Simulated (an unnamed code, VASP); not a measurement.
# Cross-check of ZrS2 between VASP and the unnamed code

One calculation is typed for both programs; each brings its own data sets and cutoff. How far apart do they land?

Program: the unnamed code. Level of theory: plane waves, with VASP 6.6.1 beside it; band structure at LDA, band structure at PBE and band structure at r2SCAN. Results are calculated unless marked as measured.

## Step 1: The structure

The structure is trigonal, space group P-3m1 (No. 164). The conventional cell has a = 3.661 Å, b = 3.661 Å, c = 5.827 Å, α = 90.00°, β = 90.00°, γ = 120.00°. Zr has 6 S at 2.53 Å nearest. Nearest to S lie 3 Zr at 2.53 Å. Farther neighbours and most contacts between anions are not listed.

Coordinates:

```xyz
3
Lattice="3.6615 0.0000 0.0000 -1.8307 3.1710 0.0000 0.0000 0.0000 5.8270" Properties=species:S:1:pos:R:3 pbc="T T T"
Zr    0.0000    0.0000    0.0000
S     0.0000    2.1140    1.3863
S     1.8307    1.0570    4.4407
```

## Step 2: VASP: band structure, LDA

The same path points are solved in both programs, so levels can be compared one by one.

Lines of VASP's logs that name or quote its potential files are left out.

The input, INCAR:

```
SYSTEM = ZrS2
PREC = Accurate
ENCUT = 350
EDIFF = 1E-06
NELM = 100
ISMEAR = 0
SIGMA = 0.03
LREAL = .FALSE.
ALGO = Normal
GGA = CA
NBANDS = 25
LORBIT = 11
LWAVE = .FALSE.
LCHARG = .FALSE.
KPAR = 4
```

The input, POSCAR:

```
ZrS2
1.0
    3.6614999931      0.0000000000      0.0000000000
   -1.8307499965      3.1709520100      0.0000000000
    0.0000000000      0.0000000000      5.8270000000
Zr S
1 2
Direct
    0.0000000000      0.0000000000      0.0000000000
    0.3333333333      0.6666666667      0.2379099700
    0.6666666667      0.3333333333      0.7620900300
```

The input, KPOINTS:

```
Automatic mesh
0
Gamma
8 8 4
0 0 0
```

The input, KPOINTS_OPT:

```
Line mode
10
Line-mode
Reciprocal
  0.00000000   0.00000000   0.00000000 GAMMA
  0.50000000   0.00000000   0.00000000 M

  0.50000000   0.00000000   0.00000000 M
  0.33333333   0.33333333   0.00000000 K

  0.33333333   0.33333333   0.00000000 K
  0.00000000   0.00000000   0.00000000 GAMMA

  0.00000000   0.00000000   0.00000000 GAMMA
  0.00000000   0.00000000   0.50000000 A

  0.00000000   0.00000000   0.50000000 A
  0.50000000   0.00000000   0.50000000 L

  0.50000000   0.00000000   0.50000000 L
  0.33333333   0.33333333   0.50000000 H

  0.33333333   0.33333333   0.50000000 H
  0.00000000   0.00000000   0.50000000 A

  0.50000000   0.00000000   0.50000000 L
  0.50000000   0.00000000   0.00000000 M

  0.33333333   0.33333333   0.00000000 K
  0.33333333   0.33333333   0.50000000 H
```

The projector-augmented-wave data sets are Zr_sv and S (LDA family, release 64).

The run is started by

```console
mpirun -np 4 vasp_std
```

Numbers of over 12 decimals in the logs are rounded to 6 here.

What it wrote:

```text
[banner, memory and clock lines left out]
running    4 mpi-ranks, on    1 nodes
 distrk:  each k-point on    1 cores,    4 groups
 distr:  one band on    1 cores,    1 groups

 POSCAR found type information on POSCAR ZrS
 POSCAR found :  2 types and       3 ions
 LDA part: xc-table for (Slater(with rela. corr.)+CA(PZ))
 , standard interpolation
 POSCAR, INCAR and KPOINTS ok, starting setup
 FFT: planning ... GRIDC
 FFT: planning ... GRID_SOFT
 FFT: planning ... GRID
 WAVECAR not read
 entering main loop
       N       E                     dE             d eps       ncg     rms          rms(c)
DAV:   1     0.119598065061E+03    0.11960E+03   -0.92649E+03  1750   0.660E+02
DAV:   2    -0.184170061751E+02   -0.13802E+03   -0.13328E+03  2203   0.197E+02
DAV:   3    -0.252667011519E+02   -0.68497E+01   -0.67819E+01  2779   0.387E+01
DAV:   4    -0.253952120733E+02   -0.12851E+00   -0.12840E+00  2395   0.480E+00
DAV:   5    -0.253970938962E+02   -0.18818E-02   -0.18817E-02  2479   0.549E-01    0.175E+01
DAV:   6    -0.234469156446E+02    0.19502E+01   -0.42829E+00  1859   0.102E+01    0.815E+00
DAV:   7    -0.233539926413E+02    0.92923E-01   -0.38207E-01  2118   0.301E+00    0.385E+00
DAV:   8    -0.233482445205E+02    0.57481E-02   -0.68121E-02  2198   0.120E+00    0.644E-01
DAV:   9    -0.233462641428E+02    0.19804E-02   -0.53144E-03  2052   0.412E-01    0.401E-01
DAV:  10    -0.233461929289E+02    0.71214E-04   -0.20169E-03  2113   0.224E-01    0.207E-01
DAV:  11    -0.233461498447E+02    0.43084E-04   -0.20939E-04  2084   0.787E-02    0.501E-02
DAV:  12    -0.233461500400E+02   -0.19527E-06   -0.29614E-05  2079   0.306E-02    0.121E-02
DAV:  13    -0.233461494162E+02    0.62373E-06   -0.26767E-06  1827   0.858E-03
   1 F= -.23346149E+02 E0= -.23346149E+02  d E =-.254047E-11
 Start KPOINTS_OPT (optional k-point list driver)
k-point batch [1-35\90]
       N       E                     dE             ncg
DAV:   1    -0.291300039591E+04   -0.16902E+05     1790
DAV:   2    -0.760310804151E+04   -0.46901E+04     2147
DAV:   3    -0.783130723500E+04   -0.22820E+03     2677
DAV:   4    -0.783636243694E+04   -0.50552E+01     2346
DAV:   5    -0.783645308649E+04   -0.90650E-01     2433
DAV:   6    -0.783645485242E+04   -0.17659E-02     2428
DAV:   7    -0.783645489534E+04   -0.42924E-04     2295
DAV:   8    -0.783645489737E+04   -0.20250E-05     1636
DAV:   9    -0.783645489749E+04   -0.12514E-06     1593
[...]
k-point batch [71-90\90]
       N       E                     dE             ncg
DAV:   1     0.658434159427E+04   -0.15820E+05     1016
DAV:   2     0.404227787115E+04   -0.25421E+04     1228
DAV:   3     0.392188691261E+04   -0.12039E+03     1574
DAV:   4     0.391894349480E+04   -0.29434E+01     1333
DAV:   5     0.391889878224E+04   -0.44713E-01     1389
DAV:   6     0.391889834277E+04   -0.43947E-03     1349
DAV:   7     0.391889833239E+04   -0.10379E-04     1246
DAV:   8     0.391889833208E+04   -0.30385E-06      908
```

Parts of OUTCAR (step 2):

```text
ion  position               nearest neighbor table
   1  0.000  0.000  0.000-   2 2.53   3 2.53   2 2.53   3 2.53   3 2.53   2 2.53
   2  0.333  0.667  0.238-   1 2.53   1 2.53   1 2.53
   3  0.667  0.333  0.762-   1 2.53   1 2.53   1 2.53

  LATTYP: Found a hexagonal cell.
 ALAT       =     3.6614999931
 C/A-ratio  =     1.5914242827

 Subroutine GETGRP returns: Found 12 space group operations
 (whereof 12 operations were pure point group operations)

The static configuration has the point symmetry D_3d.

 Found     35 irreducible k-points:

   k-points           NKPTS =     35   k-points in BZ     NKDIM =     35   number of bands    NBANDS=     25

   dimension x,y,z NGX =    24 NGY =   24 NGZ =   36
   dimension x,y,z NGXF=    48 NGYF=   48 NGZF=   72

   ENCUT  =  350.0 eV  25.72 Ry    5.07 a.u.   5.59  5.59  8.89*2*pi/ulx,y,z

   NELECT =      24.0000    total number of electrons

 k-points in reciprocal lattice and weights: Automatic mesh
   0.00000000  0.00000000  0.00000000       0.004
   0.12500000  0.00000000  0.00000000       0.023
   0.25000000  0.00000000  0.00000000       0.023
   0.37500000  0.00000000  0.00000000       0.023
   0.50000000  0.00000000  0.00000000       0.012
   0.12500000  0.12500000  0.00000000       0.023
   0.25000000  0.12500000  0.00000000       0.047
   0.37500000  0.12500000  0.00000000       0.047
   0.25000000  0.25000000  0.00000000       0.023
[...]
0.25000000  0.25000000  0.50000000       0.023
   0.37500000  0.25000000  0.50000000       0.023

 average (electrostatic) potential at core
       1 -78.9238       2 -86.3900       3 -86.3900

 E-fermi :   4.7083

 k-point     1 :       0.0000    0.0000    0.0000
  band No.  band energies     occupation
    ...
      8       1.4503      2.00000
      9       1.4503      2.00000
     10       4.4016      2.00000
     11       4.4016      2.00000
     12       4.5412      2.00000
     13       5.9640      0.00000
     14       5.9640      0.00000
     15       6.9966      0.00000
     16       9.7266      0.00000
     17       9.7266      0.00000
    ...

 k-point     2 :       0.1250    0.0000    0.0000
  band No.  band energies     occupation
    ...
      8       1.3312      2.00000
      9       1.5610      2.00000
     10       3.4198      2.00000
     11       3.9612      2.00000
     12       4.5780      2.00000
     13       6.1089      0.00000
     14       6.4835      0.00000
     15       7.1513      0.00000
     16       9.1958      0.00000
     17       9.6566      0.00000
    ...

 k-point     3 :       0.2500    0.0000    0.0000
  band No.  band energies     occupation
    ...
      8       1.2530      2.00000
      9       1.7880      2.00000
     10       1.9404      2.00000
     11       3.4170      2.00000
     12       4.1568      2.00000
     13       5.9609      0.00000
     14       7.1682      0.00000
     15       7.5602      0.00000
     16       9.4708      0.00000
     17       9.7956      0.00000
    ...

  Total       -0.4975084     -0.4975084      0.5922170     -0.0000000      0.0000000     -0.0000000
  in kB      -11.7819528    -11.7819528     14.0248337     -0.0000000      0.0000000     -0.0000000
  external PRESSURE =      -3.1796906 kB  Pullay stress =       0.0000000 kB

  energy-cutoff  :      350.00
  volume of cell :       67.65
      direct lattice vectors                 reciprocal lattice vectors
     3.661499993  0.000000000  0.000000000     0.273112113  0.157681352  0.000000000
    -1.830749997  3.170952010  0.000000000     0.000000000  0.315362704  0.000000000
     0.000000000  0.000000000  5.827000000     0.000000000  0.000000000  0.171614896

 POSITION                                       TOTAL-FORCE (eV/Angst)
 -----------------------------------------------------------------------------------
      0.00000      0.00000      0.00000         0.000000      0.000000      0.000000
     -0.00000      2.11397      1.38630        -0.000000      0.000000      0.438732
      1.83075      1.05698      4.44070         0.000000     -0.000000     -0.438732
 -----------------------------------------------------------------------------------
    total drift:                               -0.000000      0.000000      0.000000

  FREE ENERGIE OF THE ION-ELECTRON SYSTEM (eV)
  ---------------------------------------------------
  free  energy   TOTEN  =       -23.3461494162 eV

  energy  without entropy=      -23.3461494162  energy(sigma->0) =      -23.34614942

 total charge
# of ion       s       p       d       tot
------------------------------------------
    1        2.180   6.029   1.512   9.721
    2        1.342   2.417   0.000   3.759
    3        1.342   2.417   0.000   3.759
--------------------------------------------------
tot          4.865  10.862   1.512  17.239

[... 3 further parts left out ...]
```

The run ends at a pressure of -0.32 GPa, with forces up to 0.44 eV/Å.

## Step 3: unnamed code: band structure, LDA

The unnamed code runs on its default PAW (the set named soft_2) files.

The same cell, functional (in two slightly different forms), mesh and smearing now go to the unnamed code, which takes its cutoff from its data sets.

The input, input.yaml:

```yaml
crystal:
  lattice:
    - [3.6614999931, 0.0, 0.0]
    - [-1.8307499965, 3.17095201, 0.0]
    - [0.0, 0.0, 5.827]
  atoms:
    - { symbol: Zr, position: [0.0, 0.0, 0.0] }
    - { symbol: S, position: [0.3333333333, 0.6666666667, 0.23790997] }
    - { symbol: S, position: [0.6666666667, 0.3333333333, 0.76209003] }
hamiltonian:
  xc: lda
  pseudopotentials: { kind: paw }
kpoints:
  mp_grid: { grid: [8, 8, 4] }
  band_path:
    path:
      - [0.0, 0.0, 0.0]
      - [0.11111, 0.0, 0.0]
      - [0.16667, 0.0, 0.0]
      - [0.33333, 0.0, 0.0]
      - [0.5, 0.0, 0.0]
      - [0.46296, 0.07407, 0.0]
      - [0.40741, 0.18519, 0.0]
      - [0.35185, 0.2963, 0.0]
      - [0.2963, 0.2963, 0.0]
      - [0.18519, 0.18519, 0.0]
      - [0.07407, 0.07407, 0.0]
      - [0.0, 0.0, 0.0]
      - [0.0, 0.0, 0.16667]
      - [0.0, 0.0, 0.33333]
      - [0.0, 0.0, 0.5]
      - [0.11111, 0.0, 0.5]
      - [0.33333, 0.0, 0.5]
      - [0.5, 0.0, 0.5]
      - [0.46296, 0.07407, 0.5]
      - [0.40741, 0.18519, 0.5]
      - [0.35185, 0.2963, 0.5]
      - [0.2963, 0.2963, 0.5]
      - [0.18519, 0.18519, 0.5]
      - [0.07407, 0.07407, 0.5]
      - [0.5, 0.0, 0.5]
      - [0.5, 0.0, 0.33333]
      - [0.5, 0.0, 0.16667]
      - [0.5, 0.0, 0.0]
      - [0.33333, 0.33333, 0.11111]
      - [0.33333, 0.33333, 0.27778]
      - [0.33333, 0.33333, 0.5]
    npoints: 1
scf:
  occupations: { method: gaussian, width: 0.03 }
  n_extra_bands: 7
output:
  forces: true
  stress: true
  eigenvalues: true
```

The run is started by

```console
dft run input.yaml --threads 2 --pin off --max-ram 4608MiB --backend cpu --events-out ev --progress --plain --runs-dir out
```

What it wrote:

```text
scf.n_extra_bands = 7 over 12 filled bands (N_el = 24.0): the run solves 19 bands
Engine: dft, aarch64-unknown-linux-gnu
Pseudopotentials: kind: paw
Pseudopotential: Zr, paw, valence charge 12, recommended cutoff 420 eV (normal), Zr.paw
Pseudopotential: S, paw, valence charge 6, recommended cutoff 420 eV (normal), S.paw
Functional definition: SPW92
  exchange = slater_x
  correlation = pw_c
Crystal: 3 atoms, lattice volume = 67.654 Å³
Basis set: ecut = 420 eV, 1327 PW (Γ)
Bands: 19, of which v1, the nominal top of the filled ones, is band 12 counted from 1 (11 counted from 0)
Symmetry: 12 space group operations
Space group: P-3m1 (ITA 164), of the structure as read, at distance tolerance 4.1e-5 Å
k-points: 35 of 256
Non-local potential: Zr, projectors of the file, l = 0: 3, l = 1: 2, l = 2: 2, l = 3: 2
Non-local potential: S, projectors of the file, l = 0: 2, l = 1: 2, l = 2: 2
PAW form: soft (Blöchl's): semilocal exchange-correlation on the pseudo side does not see the compensation charge
PAW frozen core: Zr, regenerated for the run's functional, and the local potential with it (the file was generated under x = pbe(κ = 0.804, μ = 0.219515), c = pbe(β = 0.066725))
PAW frozen core: S, regenerated for the run's functional, and the local potential with it (the file was generated under x = pbe(κ = 0.804, μ = 0.219515), c = pbe(β = 0.066725))
PAW one-centre angular grid: Zr, 590 points (default); XC on 64 Gauss nodes
PAW one-centre angular grid: S, 110 points (default); XC on 64 Gauss nodes
Initial density: superposition of atomic densities (neutral atoms: chi_scale 0, normalization atom), corrected by the library's trained network
Initial wavefunctions: pseudopotential atomic-orbital guess
Functional: x = slater, c = lda
SCF iter   1: F=—  HF=-5821.237167 eV  |F-HF|=—  |Δ(HF+E_count)|=         —  Δρ=6.68e-3  dr2=4.44e-2  ethr=1.77e-3  ⟨swp⟩=6.0  Hψ=3697  notcnv=0
preconditioner: auto → Resta (q_TF=auto, 2.296 Å⁻¹)  ε∞=4.6  [insulator: Δε(μ)=0.815 eV  Ē_g=9.478 eV  σ=0.030 eV  W_gap=1.00  n_scr=22 (ndim 8)  ℏωp=18.1 eV  f_vac=0.020  D(μ)=0.00/eV (n_scr^D=0)  ε∞_Penn≈4.6]
SCF iter   2: F=—  HF=-5821.228580 eV  |F-HF|=—  |Δ(HF+E_count)|=   8.59e-3  Δρ=2.92e-3  dr2=2.79e-3  ethr=1.85e-4  ⟨swp⟩=2.0  Hψ=1121  notcnv=0  defer=62
SCF iter   3: F=—  HF=-5821.228137 eV  |F-HF|=—  |Δ(HF+E_count)|=   4.43e-4  Δρ=1.42e-3  dr2=8.72e-4  ethr=1.16e-5  ⟨swp⟩=1.0  Hψ=601  notcnv=0  defer=63
SCF iter   4: F=—  HF=-5821.228016 eV  |F-HF|=—  |Δ(HF+E_count)|=   1.20e-4  Δρ=1.47e-4  dr2=1.83e-5  ethr=3.63e-6  ⟨swp⟩=1.9  Hψ=810  notcnv=0  defer=63
SCF iter   5: F=—  HF=-5821.228021 eV  |F-HF|=—  |Δ(HF+E_count)|=   4.20e-6  Δρ=4.53e-5  dr2=1.31e-6  ethr=7.64e-8  ⟨swp⟩=2.1  Hψ=916  notcnv=0  defer=63
SCF iter   6: F=-5821.228022 eV  HF=-5821.228022 eV  |F-HF|=1.18e-8  |Δ(HF+E_count)|=   9.90e-7  Δρ=6.19e-6  dr2=2.98e-8  ethr=4.17e-10  ⟨swp⟩=9.3  Hψ=3265  notcnv=0
SCF 1 converged in 6 iterations: F = -5821.228022 eV  dr2 = 2.98e-8
  greatest PAW one-centre occupation: 0.997 electrons in one spin orbital (limit 2), on the Zr atom at site 0 (counted from 0), in its partial waves of l = 0
NSCF: frozen V_eff on 31 k-points
SCF converged after 6 iterations
Free energy (F): -5821.228022 eV
Harris-Foulkes:  -5821.228022 eV  (|F-HF|=1.18e-8)
Internal energy: -5821.228022 eV  (E = F + TS)
E sigma→0 (E₀):  -5821.228022 eV
Fermi energy:    7.405975 eV
--- Per-component energies (eV) ---
  E_band       = -168.754378
  E_kinetic    = 549.630434
  E_local      = -1341.364027  (includes V_loc(G=0)·N_el)
  E_nonlocal   = 140.920613
  E_hartree    = 471.768746
  E_xc         = -354.360570
  E_vxc        = -367.797529  (∫ρ·V_xc dr)
  E_paw        = -3986.163066  (= ΣΔE_a)
  E_vpaw       = -93.683820  (= ΣTr[D̂ρ^β])
  E_aug_tail   = 0.000024  (compensation charges beyond the density's cutoff)
  E_ewald      = -1302.336973
  E_core_change = 0.676796  (= ΣΔE_core)
  E_smearing   = -0.000000  (= −TS)
  E_closure    = -0.000000  (closes the sum)
  Σ components = -5821.228022   (vs F -5821.228022, Δ=0.00e0)
--- Forces (eV/Å), atoms counted from 1 ---
  atom   1  Zr    -0.00000000     0.00000000     0.00000000
  atom   2  S      0.00000000     0.00000000     0.41188136
  atom   3  S     -0.00000000    -0.00000000    -0.41188136
  max |Σ_I F_I| component: 5.55e-17 eV/Å
--- Stress (GPa, compression-positive) ---
       -1.090408       0.000000      -0.000000
        0.000000      -1.090408      -0.000000
        0.000000      -0.000000       1.505048
  P = ⅓ Tr σ = -0.2253 GPa (-2.253 kbar)
--- Band table (eV; the first three rows and the last of 35) ---
  k-point 0: bands = [... 8 lower, 3.8261, 6.7762, 6.7762, 6.9183, 8.3408, 8.3408, 9.3738, 12.0915, ... 3 higher]
  k-point 1: bands = [... 8 lower, 3.8429, 6.0681, 6.7120, 6.7120, 8.3218, 8.3218, 9.6009, 12.2826, ... 3 higher]
  k-point 2: bands = [... 8 lower, 3.8602, 5.1116, 6.6494, 6.6494, 8.3022, 8.3022, 9.7058, 12.4909, ... 3 higher]
  k-point 34: bands = [... 8 lower, 4.0516, 4.6935, 5.0571, 5.4443, 8.8626, 9.8091, 9.9869, 12.1029, ... 3 higher]
```

It took 1.5 s on 2 threads of Arm Neoverse V2, shared host; peak memory 0.28 GiB; 2.8 s of CPU time.

In the SCF lines HF is the Harris–Foulkes energy and dr2 the Hartree energy of the density residual, in eV; the loop may stop once dr2 is under the threshold and the program's other checks hold. Hψ counts applications of the Hamiltonian.

## Step 4: Differences

Known differences besides the potentials themselves: the two LDA forms differ slightly; the cutoff is 420 eV in the unnamed code and 350 eV in VASP; VASP's log shows a relativistic correction to its local exchange, the unnamed code's none. Total energies have different zeros and are not compared.

The two programs side by side:

| quantity | unnamed code | VASP | difference |
| --- | --- | --- | --- |
| pressure (GPa) | -0.23 | -0.32 | +0.09 |
| gap over the path points (eV) | 0.894 | 0.892 | +0.002 |

Forces (eV/Å; atoms numbered as in POSCAR):

| atom | unnamed code x, y, z | VASP x, y, z |
| --- | --- | --- |
| Zr1 | 0.000, 0.000, 0.000 | 0.000, 0.000, 0.000 |
| S2 | 0.000, 0.000, 0.412 | 0.000, 0.000, 0.439 |
| S3 | 0.000, 0.000, -0.412 | 0.000, 0.000, -0.439 |

Levels at points of the path, from each program's valence-band top (eV; 4 filled, then empty):

| k (reciprocal lattice) | unnamed code | VASP |
| --- | --- | --- |
| 0.000 0.000 0.000 | -3.13 -0.18 -0.18 -0.04 1.38 1.38 2.41 | -3.13 -0.18 -0.18 -0.04 1.38 1.38 2.41 |
| 0.111 0.000 0.000 | -3.04 -1.00 -0.55 0.00 1.52 1.81 2.54 | -3.04 -1.00 -0.55 0.00 1.52 1.82 2.54 |
| 0.167 0.000 0.000 | -2.95 -1.68 -0.83 -0.06 1.50 2.15 2.69 | -2.95 -1.68 -0.83 -0.06 1.50 2.16 2.69 |
| 0.333 0.000 0.000 | -2.98 -2.70 -1.34 -1.02 1.24 2.87 3.26 | -2.98 -2.70 -1.33 -1.02 1.24 2.87 3.26 |
| 0.500 0.000 0.000 | -2.70 -2.58 -1.88 -1.36 1.09 3.12 3.35 | -2.69 -2.59 -1.88 -1.36 1.09 3.12 3.35 |
| 0.463 0.074 0.000 | -2.55 -2.44 -1.81 -1.62 1.29 3.10 3.29 | -2.56 -2.44 -1.81 -1.61 1.29 3.10 3.30 |
| 0.407 0.185 0.000 | -2.62 -2.26 -2.25 -1.56 1.80 3.07 3.12 | -2.62 -2.26 -2.25 -1.56 1.80 3.07 3.12 |
| 0.352 0.296 0.000 | -3.38 -2.17 -2.17 -1.47 1.91 3.14 3.14 | -3.38 -2.18 -2.17 -1.47 1.92 3.14 3.14 |
| 0.296 0.296 0.000 | -3.24 -2.25 -2.17 -1.44 1.94 3.10 3.11 | -3.23 -2.25 -2.18 -1.43 1.94 3.10 3.12 |
| 0.185 0.185 0.000 | -3.33 -2.51 -1.94 -0.70 1.79 2.54 3.35 | -3.33 -2.50 -1.94 -0.70 1.79 2.55 3.35 |

The forces differ by 13 meV/Å r.m.s., which is 6.1 % of the r.m.s. force of 0.21 eV/Å (both taken over all components). Among the levels compared at these points, filled levels agree within 16 meV and empty ones within 8 meV.

## Step 5: Other set-ups

Further runs change the set-up of one program: the unnamed code's method, potentials or start, or VASP's data sets, cutoff or form of LDA. The table gives the unnamed code less VASP for each quantity, since a change that brings one quantity closer may part another.

| run | r.m.s. force difference (meV/Å) | pressure (GPa) | gap over the path points (eV) |
| --- | --- | --- | --- |
| as above | 13 | 0.093 | 0.0022 |
| cores kept as stored | 5.4 | 0.20 | -0.0017 |
| unnamed code's larger PAW set (cutoff 580 eV) | 11 | 0.12 | 0.0035 |
| norm-conserving potentials (cutoff 952 eV) | 8.2 | 0.15 | -0.0010 |

Wall times of the further runs, in the table's order: the unnamed code 1.6 s, the unnamed code 3.5 s and the unnamed code 4 s, on 2 threads of Arm Neoverse V2, shared host.

(Continued in part 2 of 2.)

[Lines on the potential files, build, host, timing and source positions are cut from VASP's logs without a mark.]

[Logs are printed without paths, hosts, clocks, repeated set-up lines and the standing remarks that a program may print on its own settings, such as how far it seeks lower states.]

[Hosts, paths, dates, database ids (printed as entryN), source tags and the programs' standing remarks are cut or masked in the printed files.]
